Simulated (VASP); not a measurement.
# PdPt (R-3m) in VASP: a series of runs

The runs below take PdPt through single point, with PBEsol.

Program: VASP 6.6.1. These are calculated values, not measurements. Logs are shortened: lines on timing, memory, paths and dates and some standing lists are left out, and cuts for length are marked.

## Step 1: The cell of the first run

The structure is trigonal, space group R-3m (No. 166). The conventional cell has a = 2.690 Å, b = 2.690 Å, c = 13.200 Å, α = 90.00°, β = 90.00°, γ = 120.00°. Pd (site symmetry -3m) has 6 Pd at 2.69 Å and 6 Pt at 2.69 Å within 3.5 Å. Pt (site symmetry -3m) has 6 Pt at 2.69 Å and 6 Pd at 2.69 Å within 3.5 Å.

## Step 2: Single point, PBEsol

Input file INCAR:

```
SYSTEM = PdPt
ALGO = Normal
EDIFF = 1E-6
ENCUT = 520
GGA = PS
ISIF = 2
ISMEAR = -1
LASPH = .True.
LCHARG = .False.
LREAL = .False.
LWAVE = .False.
NBANDS = 17
NELM = 60
PREC = Accurate
SIGMA = 0.05
```

Input file KPOINTS:

```
k-points
0
Gamma
  13 13 13
  0 0 0
```

Input file POSCAR:

```
PdPt
1.0
    1.3450823501      0.7765836569      4.3998407959
   -1.3450823501      0.7765836569      4.3998407959
    0.0000000000     -1.5531673138      4.3998407959
Pd Pt
1 1
Direct
    0.0000000000      0.0000000000      0.0000000000
    0.5000000000      0.5000000000      0.5000000000
```

Potentials or basis: VASP PAW PBE potentials, release 64 (Pd, Pt).

Launch:

```console
$ cat potpaw_PBE.64/Pd/POTCAR potpaw_PBE.64/Pt/POTCAR > POTCAR
$ mpirun -np 1 vasp_std > vasp.out
```

OUTCAR:

```text
SYSTEM = PdPt
   EDIFF = 1E-6
   ENCUT = 520
   GGA = PS
   ISIF = 2
   ISMEAR = -1
   LASPH = .True.
   LREAL = .False.
   NELM = 60
   PREC = Accurate

 ion  position               nearest neighbor table
   1  0.000  0.000  0.000-   2 2.69   2 2.69   2 2.69   2 2.69   2 2.69   2 2.69
   2  0.500  0.500  0.500-   1 2.69   1 2.69   1 2.69   1 2.69   1 2.69   1 2.69

  LATTYP: Found a trigonal (rhomboedric) cell.
 ALAT       =     4.6659326757
 COS(alpha) =     0.8337924272

  Lattice vectors:

 A1 = (   1.3450823501,   0.7765836569,   4.3998407959)
 A2 = (  -1.3450823501,   0.7765836569,   4.3998407959)
 A3 = (   0.0000000000,  -1.5531673138,   4.3998407959)

Analysis of symmetry for initial positions (statically):
=====================================================================
 Subroutine PRICEL returns:
 Original cell was already a primitive cell.

 Routine SETGRP: Setting up the symmetry group for a
 trigonal (rhombohedral) supercell.

 Subroutine GETGRP returns: Found 12 space group operations
 (whereof 12 operations were pure point group operations)
 out of a pool of 12 trial point group operations.

The static configuration has the point symmetry D_3d.

Analysis of symmetry for dynamics (positions and initial velocities):
=====================================================================
 Subroutine PRICEL returns:
 Original cell was already a primitive cell.

 Routine SETGRP: Setting up the symmetry group for a
 trigonal (rhombohedral) supercell.

 Subroutine GETGRP returns: Found 12 space group operations
 (whereof 12 operations were pure point group operations)
 out of a pool of 12 trial point group operations.

The dynamic configuration has the point symmetry D_3d.

 Subroutine INISYM returns: Found 12 space group operations
 (whereof 12 operations are pure point group operations),
 and found     1 'primitive' translations

----------------------------------------------------------------------------------------

                                     Primitive cell

  volume of cell :      27.5756

  direct lattice vectors                    reciprocal lattice vectors
     1.345082350  0.776583657  4.399840796     0.371724452  0.214615213  0.075760317
    -1.345082350  0.776583657  4.399840796    -0.371724452  0.214615213  0.075760317
     0.000000000 -1.553167314  4.399840796     0.000000000 -0.429230425  0.075760317

  length of vectors
     4.665932676  4.665932676  4.665932676     0.435865098  0.435865098  0.435865098

  position of ions in fractional coordinates (direct lattice)
     0.000000000  0.000000000  0.000000000
     0.500000000  0.500000000  0.500000000

  ion indices of the primitive-cell ions
   primitive index   ion index
                 1           1
                 2           2

----------------------------------------------------------------------------------------

 KPOINTS: k-points

Automatic generation of k-mesh.
 Grid dimensions read from file:
 generate k-points for:   13   13   13

 Generating k-lattice:

  Cartesian coordinates                     Fractional coordinates (reciprocal lattice)
     0.028594189  0.016508863  0.005827717     0.076923077  0.000000000 -0.000000000
    -0.028594189  0.016508863  0.005827717     0.000000000  0.076923077 -0.000000000
     0.000000000 -0.033017725  0.005827717    -0.000000000 -0.000000000  0.076923077

  Length of vectors
     0.033528084  0.033528084  0.033528084

  Shift w.r.t. Gamma in fractional coordinates (k-lattice)
     0.000000000  0.000000000  0.000000000

 Subroutine IBZKPT returns following result:
 ===========================================

 Found    231 irreducible k-points:

 Following reciprocal coordinates:
            Coordinates               Weight
  0.000000  0.000000  0.000000      1.000000
  0.076923 -0.000000  0.000000      6.000000
  0.153846 -0.000000  0.000000      6.000000
  0.230769  0.000000  0.000000      6.000000
  0.307692 -0.000000  0.000000      6.000000
  0.384615 -0.000000  0.000000      6.000000
[... 16 lines left out ...]
  0.384615  0.153846  0.000000     12.000000
  0.461538  0.153846 -0.000000     12.000000
 [... further k-points ...]
   k-points           NKPTS =    231   k-points in BZ     NKDIM =    231   number of bands    NBANDS=     17
   number of dos      NEDOS =    301   number of ions     NIONS =      2
   total plane-waves  NPLWV =  46656
   dimension x,y,z NGX =    36 NGY =   36 NGZ =   36
   dimension x,y,z NGXF=    72 NGYF=   72 NGZF=   72
   ions per type =               1   1
   NGX,Y,Z   is equivalent  to a cutoff of  12.83, 12.83, 12.83 a.u.
   NGXF,Y,Z  is equivalent  to a cutoff of  25.65, 25.65, 25.65 a.u.
 SYSTEM =  PdPt
   PREC   = accura    normal or accurate (medium, high low for compatibility)
   ISTART =      0    job   : 0-new  1-cont  2-samecut
   ICHARG =      2    charge: 1-file 2-atom 10-const
   ISPIN  =      1    spin polarized calculation?
   LNONCOLLINEAR =      F non collinear calculations
   LSORBIT =      F    spin-orbit coupling
   LASPH  =      T    aspherical Exc in radial PAW
   ENCUT  =  520.0 eV  38.22 Ry    6.18 a.u.   8.68  8.68  8.68*2*pi/ulx,y,z
   NELM   =     60;   NELMIN=  2; NELMDL= -5     # of ELM steps
   EDIFF  = 0.1E-05   stopping-criterion for ELM
   LREAL  =      F    real-space projection
   EDIFFG = 0.1E-04   stopping-criterion for IOM
   NSW    =      0    number of steps for IOM
   IBRION =     -1    ionic relax: 0-MD 1-quasi-New 2-CG
   NFREE  =      0    steps in history (QN), initial steepest desc. (CG)
   ISIF   =      2    stress and relaxation
   ISYM   =      2    0-nonsym 1-usesym 2-fastsym
   POTIM  = 0.5000    time-step for ionic-motion
   TEBEG  =    0.0;   TEEND  =   0.0 temperature during run
   PSTRESS=    0.0 pullay stress
   NELECT =      20.0000    total number of electrons
   NUPDOWN=      -1.0000    fix difference up-down
   EMIN   =  10.00;   EMAX   =-10.00  energy-range for DOS
   EFERMI =   0.00;   METHOD = LEGACY
   ISMEAR =    -1;   SIGMA  =   0.05  broadening in eV -4-tet -1-fermi 0-gaus
   EFERMI_NEDOS =   21; number of points for ismear=-14 and -15
   IALGO  =     38    algorithm
   IMIX   =      4    mixing-type and parameters
     AMIX     =   0.40;   BMIX     =  1.00
     AMIX_MAG =   1.60;   BMIX_MAG =  1.00
  volume/ion in A,a.u.               =      13.79        93.04
  Fermi-wavevector in a.u.,A,eV,Ry     =   1.470877  2.779555 29.435925  2.163479
  Thomas-Fermi vector in A             =   2.586081
   LORBIT       =      0    0 simple, 1 ext, 2 COOP (PROOUT), +10 PAW based schemes
   GGA     = PS    functional components
   LHFCALC =     F    Hartree Fock is set to
   AEXX    =    0.0000 exact exchange contribution
   IVDW    =     0    specifies the selected vdW correction
   LEPSILON=     F    determine dielectric tensor
   LRPA    =     F    only Hartree local field effects (RPA)
 non-spin polarized calculation
  energy-cutoff  :      520.00
  volume of cell :       27.58
 maximum number of plane-waves:       758
   NGX = 17   NGY = 17   NGZ = 17

 number of electron      20.0000001 magnetization

 Free energy of the ion-electron system (eV)
  ---------------------------------------------------
  ext. energy  EPLUGINS =         0.00000000
  ---------------------------------------------------
  free energy    TOTEN  =       -12.90380977 eV

  energy without entropy =      -12.87633343  energy(sigma->0) =      -12.89007160

 E-fermi :  11.8448     XC(G=0): -13.9917

 val. band max:       11.8431081687   @ k =  -0.1538  -0.3077   0.0769
 cond. band min:      11.8465977578   @ k =  -0.1538  -0.1538   0.0769
 fundamental gap:      0.0034895891
 Fermi energy:        11.8447572490

 k-point     1 :       0.0000    0.0000    0.0000
  band No.  band energies     occupation
      1       1.9644      2.00000
      2       4.9279      2.00000
      3       7.7486      2.00000
      4       7.7486      2.00000
      5       8.1283      2.00000
      6       8.3273      2.00000
[... 9 lines left out ...]
     16      32.4064      0.00000
     17      32.4064      0.00000

 k-point     2 :       0.0769   -0.0000    0.0000
  band No.  band energies     occupation
      1       2.1998      2.00000
      2       5.1020      2.00000
      3       7.6059      2.00000
      4       7.9058      2.00000
      5       8.1638      2.00000
      6       8.2482      2.00000
[... 9 lines left out ...]
     16      31.5868      0.00000
     17      32.0097      0.00000

 k-point     3 :       0.1538   -0.0000    0.0000
  band No.  band energies     occupation
      1       2.8674      2.00000
      2       5.5732      2.00000
      3       7.2593      2.00000
      4       7.8168      2.00000
      5       8.3292      2.00000
      6       8.4876      2.00000
[... 9 lines left out ...]
     16      30.1152      0.00000
     17      30.3418      0.00000

 k-point     4 :       0.2308    0.0000    0.0000
  band No.  band energies     occupation
      1       3.8210      2.00000
      2       6.0933      2.00000
      3       7.0092      2.00000
      4       7.3395      2.00000
      5       8.4010      2.00000
      6       8.6908      2.00000
[... 9 lines left out ...]
     16      29.7932      0.00000
     17      30.5758      0.00000
[... 343 lines left out ...]
      1       4.4416      2.00000
      2       6.4006      2.00000
      3       6.7047      2.00000
      4       7.0827      2.00000
      5       7.9478      2.00000
      6       8.4526      2.00000
[... 9 lines left out ...]
     16      27.7016      0.00000
     17      29.6633      0.00000

 k-point    23 :       0.3846    0.1538    0.0000
  band No.  band energies     occupation
      1       5.4138      2.00000
      2       6.3706      2.00000
      3       6.6365      2.00000
      4       7.1173      2.00000
      5       7.5504      2.00000
      6       8.0515      2.00000
[... 9 lines left out ...]
     16      27.1818      0.00000
     17      28.4638      0.00000

 k-point    24 :       0.4615    0.1538   -0.0000
  band No.  band energies     occupation
      1       5.8172      2.00000
      2       6.3411      2.00000
      3       6.6080      2.00000
      4       7.1333      2.00000
      5       7.6654      2.00000
      6       7.8226      2.00000
[... 9 lines left out ...]
     16      26.4266      0.00000
     17      26.6580      0.00000

 [... further k-points ...]

------------------------ aborting loop because EDIFF is reached ----------------------------------------

  FORCE on cell =-STRESS in cart. coord.  units (eV):
  Direction    XX          YY          ZZ          XY          YZ          ZX
  --------------------------------------------------------------------------------------
  -------------------------------------------------------------------------------------
  Total        3.3702180      3.3702180      3.3637460      0.0000000     -0.0000000      0.0000000
  in kB      195.8137755    195.8137755    195.4377429      0.0000000     -0.0000000      0.0000000
  external PRESSURE =     195.6884313 kB  Pullay stress =       0.0000000 kB

 VOLUME and BASIS-vectors are now :
 -----------------------------------------------------------------------------
  energy-cutoff  :      520.00
  volume of cell :       27.58
      direct lattice vectors                 reciprocal lattice vectors
     1.345082350  0.776583657  4.399840796     0.371724452  0.214615213  0.075760317
    -1.345082350  0.776583657  4.399840796    -0.371724452  0.214615213  0.075760317
     0.000000000 -1.553167314  4.399840796     0.000000000 -0.429230425  0.075760317

 POSITION                                       TOTAL-FORCE (eV/Angst)
 -----------------------------------------------------------------------------------
      0.00000      0.00000      0.00000         0.000000      0.000000      0.000000
      0.00000      0.00000      6.59976        -0.000000      0.000000     -0.000000
 -----------------------------------------------------------------------------------
    total drift:                                0.000000     -0.000000      0.000000

  FREE ENERGIE OF THE ION-ELECTRON SYSTEM (eV)
  ---------------------------------------------------
  free  energy   TOTEN  =       -12.9038097747 eV

  energy  without entropy=      -12.8763334288  energy(sigma->0) =      -12.89007160
```

Run time: 2.3 min. Hardware: 1 thread of Intel Xeon Platinum 8488C (Sapphire Rapids), shared host; peak memory 0.29 GiB.

What came out:

- Free energy: -12.9038 eV
- Pressure: 19.6 GPa
- Band gap on the k mesh: zero (band 10 reaches 12.28 eV, above the bottom of band 11 at 10.58 eV)

Levels at points of the mesh, in eV from the Fermi level:
| k point | band 7 | band 8 | band 9 | band 10 | band 11 | band 12 | band 13 | band 14 |
| --- | --- | --- | --- | --- | --- | --- | --- | --- |
| (0.00, 0.00, 0.00) | -3.52 | -1.60 | -1.60 | -0.08 | 0.03 | 0.03 | 7.26 | 14.83 |

Caveat: the PAW data sets were made with another functional, which shifts forces and pressure a little; spin-orbit coupling is left out, which moves the levels of the heavy elements.

(Continued in part 2 of 2.)
